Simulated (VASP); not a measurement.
# CO2 (Cmce) in VASP: single point with LDA

Aim: the single point of CO2 with LDA.

Program: VASP 6.6.1. These are calculated values, not measurements. Logs are shortened: lines on timing, memory, paths and dates and some standing lists are left out, and cuts for length are marked.

## 1. The cell of the first run

The structure is orthorhombic, space group Cmce (No. 64). The conventional cell has a = 5.272 Å, b = 4.775 Å, c = 6.587 Å, α = 90.00°, β = 90.00°, γ = 90.00°. C (site symmetry 2/m) has 2 O at 1.16 Å within 1.6 Å. O (site symmetry m) has 1 C at 1.16 Å within 1.6 Å.

## 2. Single point, LDA

File INCAR:

```
SYSTEM = CO2
  PREC = Accurate
  ENCUT = 520
  EDIFF = 1E-6
  ISMEAR = 0
  SIGMA = 0.01
  LREAL = .FALSE.
  LASPH = .TRUE.
  NELM = 60
  ALGO = Normal
  ISIF = 2
  LWAVE = .FALSE.
  LCHARG = .FALSE.
  NBANDS = 44
  LUSENCCL = .FALSE.
```

File KPOINTS:

```
regular mesh
0
G
  2 4 2
  0 0 0
```

File POSCAR:

```
CO2
1.0
    5.2718224600     -4.7747562400      0.0000000000
    2.6359112300      2.3873781200      0.0000000000
    0.0000000000      0.0000000000      6.5871749100
C O
4 8
Direct
    0.0000000000      0.0000000000      0.0000000000
    0.2500000000      0.5000000000      0.5000000000
    0.5000000000      0.0000000000      0.0000000000
    0.7500000000      0.5000000000      0.5000000000
    0.4026318962      0.1947362076      0.8944082801
    0.0973681038      0.8052637924      0.1055917199
    0.3473681038      0.3052637924      0.3944082801
    0.1526318962      0.6947362076      0.6055917199
    0.9026318962      0.1947362076      0.8944082801
    0.5973681038      0.8052637924      0.1055917199
    0.8473681038      0.3052637924      0.3944082801
    0.6526318962      0.6947362076      0.6055917199
```

Potentials or basis: VASP PAW LDA potentials, release 64 (C, O).

On the command line:

```sh
$ cat potpaw_LDA.64/C/POTCAR potpaw_LDA.64/O/POTCAR > POTCAR
$ mpirun -np 1 vasp_std > vasp.out
```

OUTCAR:

```text
SYSTEM = CO2
   PREC = Accurate
   ENCUT = 520
   EDIFF = 1E-6
   ISMEAR = 0
   LREAL = .FALSE.
   LASPH = .TRUE.
   NELM = 60
   ISIF = 2

 ion  position               nearest neighbor table
   1  0.000  0.000  0.000-   6 1.16   9 1.16
   2  0.250  0.500  0.500-   7 1.16   8 1.16
   3  0.500  0.000  0.000-   5 1.16  10 1.16
   4  0.750  0.500  0.500-  11 1.16  12 1.16
   5  0.403  0.195  0.894-   3 1.16
   6  0.097  0.805  0.106-   1 1.16
   7  0.347  0.305  0.394-   2 1.16
   8  0.153  0.695  0.606-   2 1.16
   9  0.903  0.195  0.894-   1 1.16
  10  0.597  0.805  0.106-   3 1.16
  11  0.847  0.305  0.394-   4 1.16
  12  0.653  0.695  0.606-   4 1.16

  LATTYP: Found a simple monoclinic cell.
 ALAT       =     3.5563467632
 B/A-ratio  =     1.8522307718
 C/A-ratio  =     2.0000000000
 COS(beta)  =    -0.0987107038

  Lattice vectors:

 A1 = (   2.6359112300,   2.3873781200,   0.0000000000)
 A2 = (   0.0000000000,   0.0000000000,  -6.5871749100)
 A3 = (  -5.2718224600,   4.7747562400,   0.0000000000)

Analysis of symmetry for initial positions (statically):
=====================================================================
 Subroutine PRICEL returns following result:

  LATTYP: Found a base centered orthorhombic cell.
 ALAT       =     4.7747562400
 B/A-ratio  =     1.1041029521
 C/A-ratio  =     1.3795834968

  Lattice vectors:

 A1 = (  -2.6359112300,  -2.3873781200,   0.0000000000)
 A2 = (   2.6359112300,  -2.3873781200,   0.0000000000)
 A3 = (   0.0000000000,   0.0000000000,   6.5871749100)

   2 primitive cells build up your supercell.

 Routine SETGRP: Setting up the symmetry group for a
 simple monoclinic supercell.

 Subroutine GETGRP returns: Found  4 space group operations
 (whereof  2 operations were pure point group operations)
 out of a pool of  4 trial point group operations.

The static configuration has the point symmetry S_2 .
 The point group associated with its full space group is C_2h.

Analysis of symmetry for dynamics (positions and initial velocities):
=====================================================================
 Subroutine PRICEL returns following result:

  LATTYP: Found a base centered orthorhombic cell.
 ALAT       =     4.7747562400
 B/A-ratio  =     1.1041029521
 C/A-ratio  =     1.3795834968

  Lattice vectors:

 A1 = (  -2.6359112300,  -2.3873781200,   0.0000000000)
 A2 = (   2.6359112300,  -2.3873781200,   0.0000000000)
 A3 = (   0.0000000000,   0.0000000000,   6.5871749100)

   2 primitive cells build up your supercell.

 Routine SETGRP: Setting up the symmetry group for a
 simple monoclinic supercell.

 Subroutine GETGRP returns: Found  4 space group operations
 (whereof  2 operations were pure point group operations)
 out of a pool of  4 trial point group operations.

The dynamic configuration has the point symmetry S_2 .
 The point group associated with its full space group is C_2h.

 Subroutine INISYM returns: Found  4 space group operations
 (whereof  2 operations are pure point group operations),
 and found     2 'primitive' translations

----------------------------------------------------------------------------------------

                                     Primitive cell

  volume of cell :      82.9051

  direct lattice vectors                    reciprocal lattice vectors
    -2.635911230 -2.387378120  0.000000000    -0.189687723 -0.209434775  0.000000000
     2.635911230 -2.387378120  0.000000000     0.189687723 -0.209434775  0.000000000
     0.000000000  0.000000000  6.587174910     0.000000000  0.000000000  0.151810148

  length of vectors
     3.556346763  3.556346763  6.587174910     0.282567439  0.282567439  0.151810148

  position of ions in fractional coordinates (direct lattice)
     0.000000000  0.000000000  0.000000000
     0.500000000  0.500000000  0.500000000
     0.805263792  0.805263792  0.894408280
     0.194736208  0.194736208  0.105591720
     0.694736208  0.694736208  0.394408280
     0.305263792  0.305263792  0.605591720

  ion indices of the primitive-cell ions
   primitive index   ion index
                 1           1
                 2           2
                 3           9
                 4           6
                 5          11
                 6           8

----------------------------------------------------------------------------------------

 KPOINTS: regular mesh

Automatic generation of k-mesh.
 Grid dimensions read from file:
 generate k-points for:    2    4    2

 Generating k-lattice:

  Cartesian coordinates                     Fractional coordinates (reciprocal lattice)
     0.047421931 -0.052358694  0.000000000     0.500000000  0.000000000  0.000000000
     0.047421931  0.052358694 -0.000000000     0.000000000  0.250000000  0.000000000
    -0.000000000  0.000000000  0.075905074     0.000000000  0.000000000  0.500000000

  Length of vectors
     0.070641860  0.070641860  0.075905074

  Shift w.r.t. Gamma in fractional coordinates (k-lattice)
     0.000000000  0.000000000  0.000000000

 -----------------------------------------------------------------------------
|                                                                             |
|           W    W    AA    RRRRR   N    N  II  N    N   GGGG   !!!           |
|           W    W   A  A   R    R  NN   N  II  NN   N  G    G  !!!           |
|           W    W  A    A  R    R  N N  N  II  N N  N  G       !!!           |
|           W WW W  AAAAAA  RRRRR   N  N N  II  N  N N  G  GGG   !            |
|           WW  WW  A    A  R   R   N   NN  II  N   NN  G    G                |
|           W    W  A    A  R    R  N    N  II  N    N   GGGG   !!!           |
|                                                                             |
|     Your reciprocal lattice and k-lattice belong to different lattice       |
|     classes:                                                                |
|                                                                             |
|        The reciprocal lattice is simple monoclinic,                         |
|        whereas your k-lattice is base centered orthorhombic.                |
|                                                                             |
|     Results are often still useful ...                                      |
|                                                                             |
 -----------------------------------------------------------------------------

 Subroutine IBZKPT returns following result:
 ===========================================

 Found     12 irreducible k-points:

 Following reciprocal coordinates:
            Coordinates               Weight
  0.000000  0.000000  0.000000      1.000000
  0.500000  0.000000  0.000000      1.000000
  0.000000  0.250000  0.000000      2.000000
  0.500000  0.250000  0.000000      2.000000
  0.000000  0.500000  0.000000      1.000000
  0.500000  0.500000  0.000000      1.000000
  0.000000  0.000000  0.500000      1.000000
  0.500000  0.000000  0.500000      1.000000
  0.000000  0.250000  0.500000      2.000000
  0.500000  0.250000  0.500000      2.000000
  0.000000  0.500000  0.500000      1.000000
  0.500000  0.500000  0.500000      1.000000
   k-points           NKPTS =     12   k-points in BZ     NKDIM =     12   number of bands    NBANDS=     44
   number of dos      NEDOS =    301   number of ions     NIONS =     12
   total plane-waves  NPLWV =  75600
   dimension x,y,z NGX =    54 NGY =   28 NGZ =   50
   dimension x,y,z NGXF=   108 NGYF=   56 NGZF=  100
   ions per type =               4   8
   NGX,Y,Z   is equivalent  to a cutoff of  12.62, 13.09, 12.62 a.u.
   NGXF,Y,Z  is equivalent  to a cutoff of  25.24, 26.18, 25.24 a.u.
 SYSTEM =  CO2
   PREC   = accura    normal or accurate (medium, high low for compatibility)
   ISTART =      0    job   : 0-new  1-cont  2-samecut
   ICHARG =      2    charge: 1-file 2-atom 10-const
   ISPIN  =      1    spin polarized calculation?
   LNONCOLLINEAR =      F non collinear calculations
   LSORBIT =      F    spin-orbit coupling
   LASPH  =      T    aspherical Exc in radial PAW
   ENCUT  =  520.0 eV  38.22 Ry    6.18 a.u.  13.22  6.61 12.25*2*pi/ulx,y,z
   NELM   =     60;   NELMIN=  2; NELMDL= -5     # of ELM steps
   EDIFF  = 0.1E-05   stopping-criterion for ELM
   LREAL  =      F    real-space projection
   EDIFFG = 0.1E-04   stopping-criterion for IOM
   NSW    =      0    number of steps for IOM
   IBRION =     -1    ionic relax: 0-MD 1-quasi-New 2-CG
   NFREE  =      0    steps in history (QN), initial steepest desc. (CG)
   ISIF   =      2    stress and relaxation
   ISYM   =      2    0-nonsym 1-usesym 2-fastsym
   POTIM  = 0.5000    time-step for ionic-motion
   TEBEG  =    0.0;   TEEND  =   0.0 temperature during run
   PSTRESS=    0.0 pullay stress
   NELECT =      64.0000    total number of electrons
   NUPDOWN=      -1.0000    fix difference up-down
   EMIN   =  10.00;   EMAX   =-10.00  energy-range for DOS
   EFERMI =   0.00;   METHOD = LEGACY
   ISMEAR =     0;   SIGMA  =   0.01  broadening in eV -4-tet -1-fermi 0-gaus
   EFERMI_NEDOS =   21; number of points for ismear=-14 and -15
   IALGO  =     38    algorithm
   IMIX   =      4    mixing-type and parameters
     AMIX     =   0.40;   BMIX     =  1.00
     AMIX_MAG =   1.60;   BMIX_MAG =  1.00
  volume/ion in A,a.u.               =      13.82        93.25
  Fermi-wavevector in a.u.,A,eV,Ry     =   1.191968  2.252492 19.330976  1.420787
  Thomas-Fermi vector in A             =   2.328017
   LORBIT       =      0    0 simple, 1 ext, 2 COOP (PROOUT), +10 PAW based schemes
   GGA     = CA    functional components
   LHFCALC =     F    Hartree Fock is set to
   AEXX    =    0.0000 exact exchange contribution
   IVDW    =     0    specifies the selected vdW correction
   LEPSILON=     F    determine dielectric tensor
   LRPA    =     F    only Hartree local field effects (RPA)
 non-spin polarized calculation
 Gauss-broadening in eV      SIGMA  =   0.01
  energy-cutoff  :      520.00
  volume of cell :      165.81
 maximum number of plane-waves:      4504
 NGX is ok and might be reduce to    54
   NGX = 27   NGY = 13   NGZ = 25

 number of electron      64.0000013 magnetization

 Free energy of the ion-electron system (eV)
  ---------------------------------------------------
  ext. energy  EPLUGINS =         0.00000000
  ---------------------------------------------------
  free energy    TOTEN  =       -99.44128785 eV

  energy without entropy =      -99.44128785  energy(sigma->0) =      -99.44128785

 E-fermi :  -3.2685     XC(G=0):  -8.8357

 val. band max:       -3.3323607903   @ k =   0.0000   0.5000   0.0000
 cond. band min:       3.0143247444   @ k =   0.0000   0.0000   0.0000
 fundamental gap:      6.3466855348
 Fermi energy:        -3.2684989188

 k-point     1 :       0.0000    0.0000    0.0000
  band No.  band energies     occupation
      1     -24.0188      2.00000
      2     -23.8510      2.00000
      3     -23.8073      2.00000
      4     -23.8073      2.00000
      5     -22.8796      2.00000
      6     -22.8796      2.00000
[... 36 lines left out ...]
     43       6.2799      0.00000
     44       6.2799      0.00000

 k-point     2 :       0.5000    0.0000    0.0000
  band No.  band energies     occupation
      1     -23.9356      2.00000
      2     -23.9356      2.00000
      3     -23.8120      2.00000
      4     -23.8120      2.00000
      5     -22.8694      2.00000
      6     -22.8694      2.00000
[... 462 lines left out ...]
 k-point    12 :       0.5000    0.5000    0.5000
  band No.  band energies     occupation
      1     -23.7595      2.00000
      2     -23.7595      2.00000
      3     -23.7595      2.00000
      4     -23.7595      2.00000
      5     -22.8919      2.00000
      6     -22.8919      2.00000
[... 36 lines left out ...]
     43       6.8773      0.00000
     44       6.8773      0.00000

------------------------ aborting loop because EDIFF is reached ----------------------------------------

  FORCE on cell =-STRESS in cart. coord.  units (eV):
  Direction    XX          YY          ZZ          XY          YZ          ZX
  --------------------------------------------------------------------------------------
  -------------------------------------------------------------------------------------
  Total       -1.2929639      3.3633925      0.9601101     -0.0010521      0.0000000      0.0000000
  in kB      -12.4935481     32.4995208      9.2772751     -0.0101657      0.0000000      0.0000000
  external PRESSURE =       9.7610826 kB  Pullay stress =       0.0000000 kB

 VOLUME and BASIS-vectors are now :
 -----------------------------------------------------------------------------
  energy-cutoff  :      520.00
  volume of cell :      165.81
      direct lattice vectors                 reciprocal lattice vectors
     5.271822460 -4.774756240  0.000000000     0.094843862 -0.104717388  0.000000000
     2.635911230  2.387378120  0.000000000     0.189687723  0.209434775 -0.000000000
     0.000000000  0.000000000  6.587174910    -0.000000000  0.000000000  0.151810148

 POSITION                                       TOTAL-FORCE (eV/Angst)
 -----------------------------------------------------------------------------------
      0.00000      0.00000      0.00000         0.000000      0.000000     -0.000000
      2.63591      0.00000      3.29359        -0.000000      0.000000     -0.000000
      2.63591     -2.38738      0.00000         0.000000      0.000000     -0.000000
      5.27182     -2.38738      3.29359        -0.000000      0.000000     -0.000000
      2.63591     -1.45756      5.89162        -0.000015      0.643290     -0.479583
      2.63591      1.45756      0.69555         0.000015     -0.643290      0.479583
      2.63591     -0.92982      2.59804         0.000015     -0.643290     -0.479583
      2.63591      0.92982      3.98914        -0.000015      0.643290      0.479583
      5.27182     -3.84494      5.89162        -0.000015      0.643290     -0.479583
      5.27182     -0.92982      0.69555         0.000015     -0.643290      0.479583
      5.27182     -3.31720      2.59804         0.000015     -0.643290     -0.479583
      5.27182     -1.45756      3.98914        -0.000015      0.643290      0.479583
 -----------------------------------------------------------------------------------
    total drift:                                0.000000     -0.000000     -0.000000

  FREE ENERGIE OF THE ION-ELECTRON SYSTEM (eV)
  ---------------------------------------------------
  free  energy   TOTEN  =       -99.4412878488 eV

  energy  without entropy=      -99.4412878488  energy(sigma->0) =      -99.44128785
```

It took 39 s on 1 × NVIDIA H100 80GB with 1 thread of AMD EPYC 7R13 (Zen 3), shared host; peak memory 1.3 GiB.

What came out:

```yaml
Free_energy: -99.4413 eV
Pressure: 1.0 GPa
Largest_force: 0.802 eV/Å
Band_gap_on_the_k_mesh: 6.35 eV
```

Forces in eV/Å, atoms in the order of the input:
```
C    0.000  0.000  0.000
C    0.000  0.000  0.000
C    0.000  0.000  0.000
C    0.000  0.000  0.000
O    0.000  0.643 -0.480
O    0.000 -0.643  0.480
O    0.000 -0.643 -0.480
O    0.000  0.643  0.480
O    0.000  0.643 -0.480
O    0.000 -0.643  0.480
O    0.000 -0.643 -0.480
O    0.000  0.643  0.480
```

Caveat: the k points lie up to 0.48 Å⁻¹ apart. A k mesh can miss the band edges.
